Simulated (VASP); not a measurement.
# YbB2Ru3 (P6/mmm) in VASP: a series of runs

YbB2Ru3 is run at these levels: PBEsol; tasks: single point.

All numbers are computed with VASP 6.6.1; they aren't measurements. Logs are shortened: lines on timing, memory, paths and dates and some standing lists are left out, and cuts for length are marked.

## Step 1: The cell of the first run

The structure is hexagonal, space group P6/mmm (No. 191). Conventional cell: a = 5.226 Å, b = 5.226 Å, c = 2.878 Å, α = 90.00°, β = 90.00°, γ = 120.00°. Yb (site symmetry 6/mmm) has 2 Yb at 2.88 Å and 12 Ru at 2.98 Å and 6 B at 3.02 Å within 3.8 Å. B (site symmetry -6m2) has 6 Ru at 2.08 Å within 2.8 Å. Ru (site symmetry mmm) has 4 B at 2.08 Å and 4 Ru at 2.61 Å within 2.8 Å.

## Step 2: Single point, PBEsol

Contents of INCAR:

```
SYSTEM = YbB2Ru3
  ALGO = Normal
  EDIFF = 1E-6
  ENCUT = 520
  GGA = PS
  ISIF = 2
  ISMEAR = 1
  LASPH = .True.
  LCHARG = .True.
  LELF = .True.
  LREAL = .False.
  LVHAR = .True.
  LWAVE = .False.
  NBANDS = 45
  NELM = 100
  PREC = Accurate
  SIGMA = 0.05
```

Contents of KPOINTS:

```
k-points
0
Gamma
  5 5 8
  0 0 0
```

Contents of POSCAR:

```
YbB2Ru3
1.0
    5.2264807801      0.0000000000      0.0000000000
   -2.6132403900      4.5262655570      0.0000000000
    0.0000000000      0.0000000000      2.8777267662
Yb B Ru
1 2 3
Direct
    0.0000000000      0.0000000000      0.0000000000
    0.3333333333      0.6666666667      0.0000000000
    0.6666666667      0.3333333333      0.0000000000
    0.5000000000      0.0000000000      0.5000000000
    0.5000000000      0.5000000000      0.5000000000
    0.0000000000      0.5000000000      0.5000000000
```

Potentials or basis: VASP PAW PBE potentials, release 64 (Yb, B, Ru_pv).

On the command line:

```
> cat potpaw_PBE.64/Yb/POTCAR potpaw_PBE.64/B/POTCAR potpaw_PBE.64/Ru_pv/POTCAR > POTCAR
> mpirun -np 1 vasp_std > vasp.out
```

OUTCAR:

```text
SYSTEM = YbB2Ru3
   EDIFF = 1E-6
   ENCUT = 520
   GGA = PS
   ISIF = 2
   ISMEAR = 1
   LASPH = .True.
   LREAL = .False.
   NELM = 100
   PREC = Accurate

 ion  position               nearest neighbor table
   1  0.000  0.000  0.000-   4 2.98   4 2.98   4 2.98   4 2.98   6 2.98   6 2.98   6 2.98   6 2.98
                             5 2.98   5 2.98   5 2.98   5 2.98
   2  0.333  0.667  0.000-   6 2.08   6 2.08   5 2.08   5 2.08   4 2.08   4 2.08
   3  0.667  0.333  0.000-   6 2.08   6 2.08   5 2.08   5 2.08   4 2.08   4 2.08
   4  0.500  0.000  0.500-   2 2.08   3 2.08   2 2.08   3 2.08   5 2.61   5 2.61   6 2.61   6 2.61
                             1 2.98   1 2.98   1 2.98   1 2.98
   5  0.500  0.500  0.500-   2 2.08   3 2.08   2 2.08   3 2.08   6 2.61   6 2.61   4 2.61   4 2.61
                             1 2.98   1 2.98   1 2.98   1 2.98
   6  0.000  0.500  0.500-   2 2.08   3 2.08   2 2.08   3 2.08   5 2.61   5 2.61   4 2.61   4 2.61
                             1 2.98   1 2.98   1 2.98   1 2.98

  LATTYP: Found a hexagonal cell.
 ALAT       =     5.2264807801
 C/A-ratio  =     0.5506050605

  Lattice vectors:

 A1 = (   5.2264807801,   0.0000000000,   0.0000000000)
 A2 = (  -2.6132403900,   4.5262655570,   0.0000000000)
 A3 = (   0.0000000000,   0.0000000000,   2.8777267662)

Analysis of symmetry for initial positions (statically):
=====================================================================
 Subroutine PRICEL returns:
 Original cell was already a primitive cell.

 Routine SETGRP: Setting up the symmetry group for a
 hexagonal supercell.

 Subroutine GETGRP returns: Found 24 space group operations
 (whereof 24 operations were pure point group operations)
 out of a pool of 24 trial point group operations.

The static configuration has the point symmetry D_6h.

Analysis of symmetry for dynamics (positions and initial velocities):
=====================================================================
 Subroutine PRICEL returns:
 Original cell was already a primitive cell.

 Routine SETGRP: Setting up the symmetry group for a
 hexagonal supercell.

 Subroutine GETGRP returns: Found 24 space group operations
 (whereof 24 operations were pure point group operations)
 out of a pool of 24 trial point group operations.

The dynamic configuration has the point symmetry D_6h.

 Subroutine INISYM returns: Found 24 space group operations
 (whereof 24 operations are pure point group operations),
 and found     1 'primitive' translations
[... 99 lines left out ...]
   LASPH  =      T    aspherical Exc in radial PAW
   ENCUT  =  520.0 eV  38.22 Ry    6.18 a.u.   9.72  9.72  5.35*2*pi/ulx,y,z
   NELM   =    100;   NELMIN=  2; NELMDL= -5     # of ELM steps
   EDIFF  = 0.1E-05   stopping-criterion for ELM
   LREAL  =      F    real-space projection
   EDIFFG = 0.1E-04   stopping-criterion for IOM
   NSW    =      0    number of steps for IOM
   IBRION =     -1    ionic relax: 0-MD 1-quasi-New 2-CG
   NFREE  =      0    steps in history (QN), initial steepest desc. (CG)
   ISIF   =      2    stress and relaxation
   ISYM   =      2    0-nonsym 1-usesym 2-fastsym
   POTIM  = 0.5000    time-step for ionic-motion
   TEBEG  =    0.0;   TEEND  =   0.0 temperature during run
   PSTRESS=    0.0 pullay stress
   NELECT =      72.0000    total number of electrons
   NUPDOWN=      -1.0000    fix difference up-down
   EMIN   =  10.00;   EMAX   =-10.00  energy-range for DOS
   EFERMI =   0.00;   METHOD = LEGACY
   ISMEAR =     1;   SIGMA  =   0.05  broadening in eV -4-tet -1-fermi 0-gaus
   EFERMI_NEDOS =   21; number of points for ismear=-14 and -15
   IALGO  =     38    algorithm
   IMIX   =      4    mixing-type and parameters
     AMIX     =   0.40;   BMIX     =  1.00
     AMIX_MAG =   1.60;   BMIX_MAG =  1.00
  volume/ion in A,a.u.               =      11.35        76.57
  Fermi-wavevector in a.u.,A,eV,Ry     =   1.667961  3.151990 37.852707  2.782095
  Thomas-Fermi vector in A             =   2.753892
   LORBIT       =      0    0 simple, 1 ext, 2 COOP (PROOUT), +10 PAW based schemes
   GGA     = PS    functional components
   LHFCALC =     F    Hartree Fock is set to
   AEXX    =    0.0000 exact exchange contribution
   IVDW    =     0    specifies the selected vdW correction
   LEPSILON=     F    determine dielectric tensor
   LRPA    =     F    only Hartree local field effects (RPA)
 non-spin polarized calculation
 Methfessel and Paxton  Order N= 1 SIGMA  =   0.05
  energy-cutoff  :      520.00
  volume of cell :       68.08
 maximum number of plane-waves:      1844
 NGX is ok and might be reduce to    40
   NGX = 19   NGY = 19   NGZ = 11

 number of electron      72.0000019 magnetization

 Free energy of the ion-electron system (eV)
  ---------------------------------------------------
  ext. energy  EPLUGINS =         0.00000000
  ---------------------------------------------------
  free energy    TOTEN  =       -49.87154914 eV

  energy without entropy =      -49.87032893  energy(sigma->0) =      -49.87114241

 E-fermi :   9.9237     XC(G=0): -13.9248

 val. band max:        9.9214063971   @ k =   0.2000   0.2000   0.0000
 cond. band min:       9.9249608680   @ k =   0.4000  -0.0000   0.5000
 fundamental gap:      0.0035544708
 Fermi energy:         9.9237046345

 k-point     1 :       0.0000    0.0000    0.0000
  band No.  band energies     occupation
      1     -41.1268      2.00000
      2     -33.4748      2.00000
      3     -32.7471      2.00000
      4     -32.7471      2.00000
      5     -32.5545      2.00000
      6     -32.4192      2.00000
[... 1141 lines left out ...]
     44      16.6859      0.00000
     45      17.0434      0.00000

 [... further k-points ...]
[... 5 lines left out ...]
  --------------------------------------------------------------------------------------
  -------------------------------------------------------------------------------------
  Total       15.4865693     15.4865722     13.7637987      0.0000000     -0.0000000      0.0000000
  in kB      364.4742559    364.4743250    323.9290901      0.0000000     -0.0000000      0.0000000
  external PRESSURE =     350.9592237 kB  Pullay stress =       0.0000000 kB

 VOLUME and BASIS-vectors are now :
 -----------------------------------------------------------------------------
  energy-cutoff  :      520.00
  volume of cell :       68.08
      direct lattice vectors                 reciprocal lattice vectors
     5.226480780  0.000000000  0.000000000     0.191333335  0.110466342  0.000000000
    -2.613240390  4.526265557  0.000000000     0.000000000  0.220932684  0.000000000
     0.000000000  0.000000000  2.877726766     0.000000000  0.000000000  0.347496507

 POSITION                                       TOTAL-FORCE (eV/Angst)
 -----------------------------------------------------------------------------------
      0.00000      0.00000      0.00000        -0.000000      0.000000     -0.000000
     -0.00000      3.01751      0.00000         0.000000     -0.000000     -0.000000
      2.61324      1.50876      0.00000        -0.000000      0.000000      0.000000
      2.61324      0.00000      1.43886        -0.000000      0.000000     -0.000000
      1.30662      2.26313      1.43886        -0.000000      0.000000     -0.000000
     -1.30662      2.26313      1.43886        -0.000000      0.000000     -0.000000
 -----------------------------------------------------------------------------------
    total drift:                               -0.000000      0.000000     -0.000000

  FREE ENERGIE OF THE ION-ELECTRON SYSTEM (eV)
  ---------------------------------------------------
  free  energy   TOTEN  =       -49.8715491439 eV

  energy  without entropy=      -49.8703289314  energy(sigma->0) =      -49.87114241
```

OSZICAR:

```text
N       E                     dE             d eps       ncg     rms          rms(c)
DAV:   1     0.702163765301E+03    0.70216E+03   -0.36194E+04  3677   0.908E+03
DAV:   2     0.195806389730E+02   -0.68258E+03   -0.66068E+03  3458   0.136E+03
DAV:   3    -0.491447442134E+02   -0.68725E+02   -0.66114E+02  3517   0.236E+02
DAV:   4    -0.550312349759E+02   -0.58865E+01   -0.57988E+01  4268   0.436E+01
[... 39 lines left out ...]
DAV:  44    -0.498715747242E+02    0.32119E-04   -0.42202E-05  2853   0.298E-01    0.724E-02
DAV:  45    -0.498715606798E+02    0.14044E-04   -0.15445E-05  3453   0.154E-01    0.279E-02
DAV:  46    -0.498715524266E+02    0.82532E-05   -0.91810E-06  2277   0.140E-01    0.226E-02
DAV:  47    -0.498715500359E+02    0.23906E-05   -0.30172E-06  1779   0.722E-02    0.147E-02
DAV:  48    -0.498715491439E+02    0.89201E-06   -0.39600E-06  1796   0.692E-02
   1 F= -.49871549E+02 E0= -.49871142E+02  d E =-.122021E-02
```

stdout:

```text
POSCAR found type information on POSCAR YbB Ru
 POSCAR found :  3 types and       6 ions
 scaLAPACK will be used
 -----------------------------------------------------------------------------
|                                                                             |
|                                                                             |
|     You enforced a specific xc type in the INCAR file but a different       |
|     I HOPE YOU KNOW WHAT YOU ARE DOING!                                     |
|                                                                             |
 -----------------------------------------------------------------------------

 LDA part: xc-table for (Slater+PW92), standard interpolation
 POSCAR, INCAR and KPOINTS ok, starting setup
 FFT: planning ... GRIDC
 FFT: planning ... GRID_SOFT
 FFT: planning ... GRID
 WAVECAR not read
 entering main loop
```

Wall time 2.3 min (1 thread of Intel Xeon 6975P-C (Granite Rapids), shared host); peak memory 0.24 GiB.

What came out:

```
Free energy            : -49.8715 eV
Pressure               : 35.1 GPa
Band gap on the k mesh : zero (band 36 reaches 10.70 eV, above the bottom of band 37 at 9.76 eV)
```

Levels at points of the mesh, in eV from the Fermi level:
| k point | band 32 | band 33 | band 34 | band 35 | band 36 | band 37 | band 38 | band 39 | band 40 | band 41 |
| --- | --- | --- | --- | --- | --- | --- | --- | --- | --- | --- |
| (0.00, 0.00, 0.00) | -0.47 | -0.44 | -0.44 | -0.28 | 0.25 | 0.25 | 0.62 | 2.19 | 2.19 | 2.55 |
| (0.00, 0.00, 0.50) | -0.28 | -0.28 | -0.10 | 0.27 | 0.27 | 0.40 | 0.40 | 1.71 | 1.83 | 1.83 |

Caveat: the PAW data sets were made with another functional, which shifts forces and pressure a little; spin-orbit coupling is left out, which moves the levels of the heavy elements; without U or exact exchange the f levels are misplaced, which can shift volumes. Spin polarisation is off, so any magnetic state and its effect on volume and gap are missing.

[end of part 1 of 3]
